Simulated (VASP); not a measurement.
# Driving VASP from ASE on B5W2

Do ASE scripts that read B5W2 from different structure formats give one answer, and do several routes find one equilibrium volume? All runs use PBE. Left out of this account: 1 further run (self-consistent run: a reference on another mesh). The start is a cell from a database of measured crystal structures.

Main program and level: VASP 6.6.1; PBE; plane waves and PAW (B, W).

This is a report of a sequence of runs, with most program output left out.

**1. Set-up**

The structure is trigonal, space group R-3m (No. 166). Conventional cell: a = 3.011 Å, b = 3.011 Å, c = 20.930 Å, α = 90.00°, β = 90.00°, γ = 120.00°. B has 6 B at 1.78 to 1.92 Å and 4 W at 2.31 to 2.32 Å nearest. Nearest to B lie 3 B at 1.74 Å and 6 W at 2.34 to 2.35 Å. Nearest to B lie 6 B at 1.78 Å and 6 W at 2.59 Å. Nearest to W lie 13 B at 2.31 to 2.59 Å. Farther neighbours are not listed.

Coordinates:

```cif
data_structure
_symmetry_space_group_name_H-M 'R-3m:H'
_symmetry_Int_Tables_number 166
_cell_length_a 3.0110
_cell_length_b 3.0110
_cell_length_c 20.9300
_cell_angle_alpha 90.000
_cell_angle_beta 90.000
_cell_angle_gamma 120.000
_cell_volume 164.33
loop_
_atom_site_label
_atom_site_type_symbol
_atom_site_symmetry_multiplicity
_atom_site_Wyckoff_symbol
_atom_site_fract_x
_atom_site_fract_y
_atom_site_fract_z
_atom_site_occupancy
B1 B 6 c 0.33333 0.66667 0.85267 1
B2 B 6 c 0.33333 0.66667 0.99967 1
B3 B 3 b 0.66667 0.33333 0.83333 1
W1 W 6 c 0.33333 0.66667 0.74167 1
```

**2. A single point (PBE, through ASE)**

A single point through ASE, with the structure read from a POSCAR.

Input file run.py:

```python
import numpy as np
from ase.calculators.vasp import Vasp
from ase.io import read
from ase.dft.bandgap import bandgap

atoms = read('structure.vasp')

calc = Vasp(
    xc='pbe',
    pp='PBE',
    prec='Accurate',
    encut=420,
    ediff=1e-06,
    nelm=100,
    ismear=-1,
    sigma=0.05,
    lreal=False,
    algo='Normal',
    nbands=20,
    lasph=True,
    lorbit=11,
    lwave=False,
    lcharg=False,
    kpar=8,
    isif=2,
    pp_version='64',
    setups={'B': '', 'W': ''},
    kpts=(12, 12, 12),
    gamma=True,
    txt='vasp.out',
)
atoms.calc = calc

print("energy (eV):", round(atoms.get_potential_energy(), 6))
print("Fermi level (eV):", round(calc.get_fermi_level(), 4))
print("forces (eV/A):")
print(np.round(atoms.get_forces(), 4))
print("stress (GPa, Voigt, tension positive):", np.round(atoms.get_stress() * 160.21766, 3))
gap, p1, p2 = bandgap(calc, direct=False)
print("gap on the mesh (eV):", round(gap, 4))
```

Input file structure.vasp:

```
B5W2
1.0
    3.0110000000      0.0000000000      0.0000000000
   -1.5055000000     -2.6076024908      0.0000000000
    0.0000000000      1.7384016605     -6.9766666667
B W
5 2
Direct
    0.8140000000      0.6280000000      0.4420000000
    0.1860000000      0.3720000000      0.5580000000
    0.6670000000      0.3340000000      0.0010000000
    0.3330000000      0.6660000000      0.9990000000
    0.5000000000      0.0000000000      0.5000000000
    0.9250000000      0.8500000000      0.7750000000
    0.0750000000      0.1500000000      0.2250000000
```

The projector-augmented-wave data sets are B and W (PBE family, release 64).

On the command line:

```sh
export ASE_VASP_COMMAND="mpirun -np 8 vasp_std"
python run.py
```

Elapsed: 26 s, on 8 MPI ranks of Intel Xeon Platinum 8259CL at 2.50GHz (Skylake/Cascade Lake), shared host; peak memory 2 GiB; 2.5 min of CPU time.

This run has no spin polarisation. Its electron count is odd, so without a moment it is a metal by construction. At this level the cell is under a pressure of 28.4 GPa, so at these settings it is away from equilibrium. The data set W keeps the semicore shell frozen, which is cheaper and a little less accurate.

This step gave:

| Quantity | Value |
| --- | --- |
| electronic steps | 14 |
| electrons | 27 |
| bands | 20 |
| irreducible k points | 189 |
| symmetry operations | 12 |
| free energy (TOTEN) | -57.4209 eV |
| energy at zero smearing | -57.4117 eV |
| Fermi energy | 11.05 eV |
| pressure | 28.39 GPa |
| metallic | yes |

Force by atom:

```tsv
atom	x (eV/Å)	y (eV/Å)	z (eV/Å)	size
B1	0.000	0.000	-0.358	0.358
B2	0.000	0.000	0.358	0.358
B3	0.000	0.000	-0.409	0.409
B4	0.000	0.000	0.409	0.409
B5	0.000	0.000	0.000	0.000
W6	0.000	0.000	0.407	0.407
W7	0.000	0.000	-0.407	0.407
```

The pressure is 28.39 GPa and the largest force 0.409 eV/Å, so the cell is not at a minimum at these settings.

**3. A single point (PBE, through ASE), try 2**

The single point through ASE, with the structure read from a CIF in P1. The mesh changes to 9×9×9, so this is no clean test of the format.

run.py, as its differences from that of step 2:

```diff
@@ -5,3 +5,3 @@
 
-atoms = read('structure.vasp')
+atoms = read('B5W2.cif')
 
@@ -27,3 +27,3 @@
     setups={'B': '', 'W': ''},
-    kpts=(12, 12, 12),
+    kpts=(9, 9, 9),
     gamma=True,
```

Input file B5W2.cif:

```cif
data_B5W2
_cell_length_a 3.01100000
_cell_length_b 3.01100000
_cell_length_c 7.18998735
_cell_angle_alpha 102.08651377
_cell_angle_beta 90.00000000
_cell_angle_gamma 120.00000000
_space_group_name_H-M_alt 'P1'
_space_group_name_Hall 'P 1'
_space_group_IT_number 1
loop_
_space_group_symop_operation_xyz
'x,y,z'
loop_
_atom_site_label
_atom_site_type_symbol
_atom_site_symmetry_multiplicity
_atom_site_Wyckoff_symbol
_atom_site_fract_x
_atom_site_fract_y
_atom_site_fract_z
_atom_site_occupancy
B1 B 1 a 0.8140000000 0.6280000000 0.4420000000 1
B2 B 1 a 0.1860000000 0.3720000000 0.5580000000 1
B3 B 1 a 0.6670000000 0.3340000000 0.0010000000 1
B4 B 1 a 0.3330000000 0.6660000000 0.9990000000 1
B5 B 1 a 0.5000000000 0.0000000000 0.5000000000 1
W1 W 1 a 0.9250000000 0.8500000000 0.7750000000 1
W2 W 1 a 0.0750000000 0.1500000000 0.2250000000 1
```

The job ended after 16 s (8 MPI ranks; peak memory 1.6 GiB).

At this level the cell is under a pressure of 28.2 GPa, so at these settings it is away from equilibrium.

Numbers from this step:

```yaml
irreducible_k_points: 85
free_energy_toten: -57.4113 eV
energy_at_zero_smearing: -57.4022 eV
fermi_energy: 11.03 eV
pressure: 28.19 GPa
```

Force by atom:

```tsv
atom	x (eV/Å)	y (eV/Å)	z (eV/Å)	size
B1	0.000	0.000	0.437	0.437
B2	0.000	0.000	-0.437	0.437
B3	0.000	0.000	0.409	0.409
B4	0.000	0.000	-0.409	0.409
B5	0.000	0.000	0.000	0.000
W6	0.000	0.000	-0.380	0.380
W7	0.000	0.000	0.380	0.380
```

The energy lies +1.35 meV an atom from the first script, on another mesh.

**4. Relaxing cell and atoms (PBE, through ASE)**

Properties are meant for the cell that this level of theory prefers, so cell and atoms are relaxed first (ISIF = 3) until forces and stress are small; EDIFFG sets the threshold.

Input file run.py:

```python
import numpy as np
from ase.calculators.vasp import Vasp
from ase import Atoms

atoms = Atoms(['B', 'B', 'B', 'B', 'B', 'W', 'W'],
              cell=[[3.011, 0.0, 0.0], [-1.5055, -2.60760249, 0.0], [0.0, 1.73840166, -6.97666667]],
              scaled_positions=[[0.814, 0.628, 0.442], [0.186, 0.372, 0.558], [0.667, 0.334, 0.001], [0.333, 0.666, 0.999], [0.5, 0.0, 0.5], [0.925, 0.85, 0.775], [0.075, 0.15, 0.225]],
              pbc=True)

calc = Vasp(
    xc='pbe',
    pp='PBE',
    prec='Accurate',
    encut=420,
    ediff=1e-06,
    nelm=100,
    ismear=-1,
    sigma=0.05,
    lreal=False,
    algo='Normal',
    nbands=20,
    lasph=True,
    lorbit=11,
    lwave=False,
    lcharg=False,
    kpar=8,
    ibrion=2,
    nsw=60,
    isif=3,
    ediffg=-0.01,
    pp_version='64',
    setups={'B': '', 'W': ''},
    kpts=(12, 12, 12),
    gamma=True,
    txt='vasp.out',
)
atoms.calc = calc

print("energy (eV):", round(atoms.get_potential_energy(), 6))
print("Fermi level (eV):", round(calc.get_fermi_level(), 4))
print("forces (eV/A):")
print(np.round(atoms.get_forces(), 4))
print("stress (GPa, Voigt, tension positive):", np.round(atoms.get_stress() * 160.21766, 3))
print("cell (A, degrees):", np.round(atoms.cell.cellpar(), 4))
print("volume (A^3):", round(atoms.get_volume(), 4))
print("positions:")
print(np.round(atoms.get_scaled_positions(), 5))
```

The job ended after 2.7 min (8 MPI ranks; peak memory 2.2 GiB).

The run keeps the 12 symmetry operations of its start, so it cannot find a distortion of lower symmetry.

Step by step:

```tsv
step	energy less that of the first step (eV)	largest force (eV/Å)	pressure (GPa)	volume (Å³)
1	0.0000	0.4093	28.39	54.78
2	0.3817	0.1635	-29.90	66.52
3	-0.3736	0.2768	-1.20	59.30
4	-0.3739	0.2797	-0.50	59.17
5	-0.3738	0.2817	-0.01	59.08
6	-0.3861	0.1668	0.35	59.02
7	-0.3885	0.0885	0.66	58.97
8	-0.3902	0.0446	-0.87	59.26
9	-0.3902	0.0446	-0.72	59.23
10	-0.3912	0.0207	0.13	59.07
11	-0.3912	0.0235	0.04	59.09
12	-0.3913	0.0122	0.01	59.09
13	-0.3913	0.0032	0.00	59.10
```

```tsv
conventional cell, symmetrised	before	after	change
a (Å)	3.011	3.094	+2.8 %
b (Å)	3.011	3.094	+2.8 %
c (Å)	20.930	21.387	+2.2 %
volume (Å³/atom)	7.83	8.44	+7.9 %
```

The atoms that moved most (Å, as changes of fractional coordinates times the final cell):

```tsv
atom	dx	dy	dz	length
B4	0.000	0.000	0.041	0.041
B3	0.000	0.000	-0.041	0.041
W6	0.000	0.000	0.033	0.033
W7	0.000	0.000	-0.033	0.033
B2	0.000	0.000	0.017	0.017
B1	0.000	0.000	-0.017	0.017
```

The relaxed structure:

```xyz
7
Lattice="3.0939 0.0000 0.0000 -1.5469 -2.6794 0.0000 0.0000 1.7862 -7.1290" Properties=species:S:1:pos:R:3 pbc="T T T"
B     1.5469   -0.8931   -3.1676
B     0.0000    0.0000   -3.9614
B     1.5469   -0.8931   -0.0479
B     0.0000    0.0000   -7.0811
B     1.5469    0.8931   -3.5645
W     1.5469   -0.8931   -5.4919
W     0.0000    0.0000   -1.6371
```

This step gave:

```
irreducible k points            : 189
free energy (TOTEN)             : -57.8122 eV
energy at zero smearing         : -57.8016 eV
Fermi energy                    : 10.04 eV
pressure                        : -8.59e-4 GPa
SCF cycles over all ionic steps : 80
```

It ends with a largest force of 0.003 eV/Å and a pressure of 0.00 GPa.

**5. Energy against volume, from ASE (PBE)**

An ASE loop scales the volume and fits the energies, which gives the bulk modulus from energies alone.

Input file run.py:

```python
import numpy as np
from ase.calculators.vasp import Vasp
from ase.io import read
from ase.eos import EquationOfState
from ase.units import GPa

atoms = read('structure.vasp')

calc = Vasp(
    xc='pbe',
    pp='PBE',
    prec='Accurate',
    encut=420,
    ediff=1e-06,
    nelm=100,
    ismear=-1,
    sigma=0.05,
    lreal=False,
    algo='Normal',
    nbands=20,
    lasph=True,
    lorbit=11,
    lwave=False,
    lcharg=False,
    kpar=8,
    isif=2,
    pp_version='64',
    setups={'B': '', 'W': ''},
    kpts=(12, 12, 12),
    gamma=True,
    txt='vasp.out',
)
atoms.calc = calc

cell, volumes, energies = atoms.get_cell(), [], []
for x in [0.94, 0.96, 0.98, 1.0, 1.02, 1.04, 1.06]:
    atoms.set_cell(cell * x ** (1 / 3), scale_atoms=True)
    volumes.append(atoms.get_volume())
    energies.append(atoms.get_potential_energy())
    print(f"{x:.2f}  V = {volumes[-1]:.4f} A^3  E = {energies[-1]:.6f} eV")
v0, e0, b0 = EquationOfState(volumes, energies, eos="birchmurnaghan").fit()
print(f"V0 = {v0:.4f} A^3  E0 = {e0:.6f} eV  B0 = {b0 / GPa:.2f} GPa")
```

structure.vasp is that of step 2.

Elapsed: 3.3 min, on 8 MPI ranks; peak memory 2.3 GiB.

The minimum lies outside the volumes of the loop, so the fit is an extrapolation and is not used; the loop should be centred on a relaxed cell.

**6. Relaxation driven by ASE (PBE)**

Here ASE drives the relaxation and calls VASP for forces and stress at each step.

Input file run.py:

```python
import numpy as np
from ase.calculators.vasp import Vasp
from ase import Atoms
from ase.optimize import BFGS
from ase.filters import FrechetCellFilter

atoms = Atoms(['B', 'B', 'B', 'B', 'B', 'W', 'W'],
              cell=[[3.011, 0.0, 0.0], [-1.5055, -2.60760249, 0.0], [0.0, 1.73840166, -6.97666667]],
              scaled_positions=[[0.814, 0.628, 0.442], [0.186, 0.372, 0.558], [0.667, 0.334, 0.001], [0.333, 0.666, 0.999], [0.5, 0.0, 0.5], [0.925, 0.85, 0.775], [0.075, 0.15, 0.225]],
              pbc=True)

calc = Vasp(
    xc='pbe',
    pp='PBE',
    prec='Accurate',
    encut=420,
    ediff=1e-06,
    nelm=100,
    ismear=-1,
    sigma=0.05,
    lreal=False,
    algo='Normal',
    nbands=20,
    lasph=True,
    lorbit=11,
    lwave=False,
    lcharg=False,
    kpar=8,
    isif=2,
    pp_version='64',
    setups={'B': '', 'W': ''},
    kpts=(12, 12, 12),
    gamma=True,
    txt='vasp.out',
)
atoms.calc = calc

BFGS(FrechetCellFilter(atoms)).run(fmax=0.02, steps=30)
print("cell (A, degrees):", np.round(atoms.cell.cellpar(), 4))
print("volume (A^3):", round(atoms.get_volume(), 4))
print("energy (eV):", round(atoms.get_potential_energy(), 6))
print("Fermi level (eV):", round(calc.get_fermi_level(), 4))
print("forces (eV/A):")
print(np.round(atoms.get_forces(), 4))
print("stress (GPa, Voigt, tension positive):", np.round(atoms.get_stress() * 160.21766, 3))
```

It took 4.7 min on 8 MPI ranks; peak memory 2.3 GiB.

Numbers from this step:

```
optimizer steps   : 9
volume after bfgs : 8.440 Å³/atom
```

**7. A single point (PBE, through ASE), changed input**

A single point gives energy, forces and stress at these settings. Some settings are moved from the usual, to see what they do.

run.py, as its differences from that of step 6:

```diff
@@ -3,4 +3,3 @@
 from ase import Atoms
-from ase.optimize import BFGS
-from ase.filters import FrechetCellFilter
+from ase.dft.bandgap import bandgap
 
@@ -14,3 +13,3 @@
     pp='PBE',
-    prec='Accurate',
+    prec='High',
     encut=420,
@@ -32,3 +31,3 @@
     kpts=(12, 12, 12),
-    gamma=True,
+    gamma=False,
     txt='vasp.out',
@@ -37,5 +36,2 @@
 
-BFGS(FrechetCellFilter(atoms)).run(fmax=0.02, steps=30)
-print("cell (A, degrees):", np.round(atoms.cell.cellpar(), 4))
-print("volume (A^3):", round(atoms.get_volume(), 4))
 print("energy (eV):", round(atoms.get_potential_energy(), 6))
@@ -45 +41,3 @@
 print("stress (GPa, Voigt, tension positive):", np.round(atoms.get_stress() * 160.21766, 3))
+gap, p1, p2 = bandgap(calc, direct=False)
+print("gap on the mesh (eV):", round(gap, 4))
```

It took 63 s on 8 MPI ranks; peak memory 3.2 GiB.

PREC = High changes the FFT grids. At this level the cell is under a pressure of 28.3 GPa, so at these settings it is away from equilibrium.

This step gave:

```yaml
irreducible_k_points: 474
free_energy_toten: -57.4271 eV
energy_at_zero_smearing: -57.4193 eV
fermi_energy: 11.05 eV
pressure: 28.31 GPa
```

Force by atom:

```tsv
atom	x (eV/Å)	y (eV/Å)	z (eV/Å)	size
B1	0.000	0.000	-0.386	0.386
B2	0.000	0.000	0.386	0.386
B3	0.000	0.000	-0.413	0.413
B4	0.000	0.000	0.413	0.413
B5	0.000	0.000	0.000	0.000
W6	0.000	0.000	0.472	0.472
W7	0.000	0.000	-0.472	0.472
```

The pressure is 28.31 GPa and the largest force 0.472 eV/Å, so the cell is not at a minimum at these settings.

**8. Side by side**

| run | atoms | mesh | energy (eV/atom) | pressure (GPa) |
| --- | --- | --- | --- | --- |
| ASE, structure read from a POSCAR | 7 | 12×12×12 | -8.20167 | 28.388 |
| ASE, structure read from a CIF in P1 | 7 | 9×9×9 | -8.20032 | 28.194 |

**9. Summary of results**

```yaml
energy_ase_structure_read_from_a_poscar: -8.20167 eV/atom
energy_ase_structure_read_from_a_cif_in_p1: -8.20032 eV/atom
volume_from_vasp_s_own_relaxation: 8.442 Å³/atom
volume_from_bfgs_in_ase: 8.440 Å³/atom
```

In words: With the structure read from a CIF in P1, ASE's run differs from the first script by +1.4 meV an atom, which comes from its other mesh. The volume loop around the listed cell missed the minimum and gave no usable fit. The routes to the equilibrium volume agree within 0.03 %. VASP's relaxation keeps the plane waves of its start, while ASE starts VASP afresh at each cell, and a loop at fixed shape can't relax anything but the volume. With an odd electron count and no spin the cell is a metal by construction.

[Lines on the potential files, build, host, timing and source positions are cut from VASP's logs without a mark.]

[Logs are printed without paths, hosts, clocks, repeated set-up lines and the standing remarks that a program may print on its own settings, such as how far it seeks lower states.]

[Hosts, paths, dates, database ids (printed as entryN), source tags and the programs' standing remarks are cut or masked in the printed files.]

[A measured line is paired with the nearest computed mode of its activity, which favours agreement.]

[In band tables of VASP the shares of atoms and orbitals are scaled to a sum of 1 inside the atoms' spheres.]
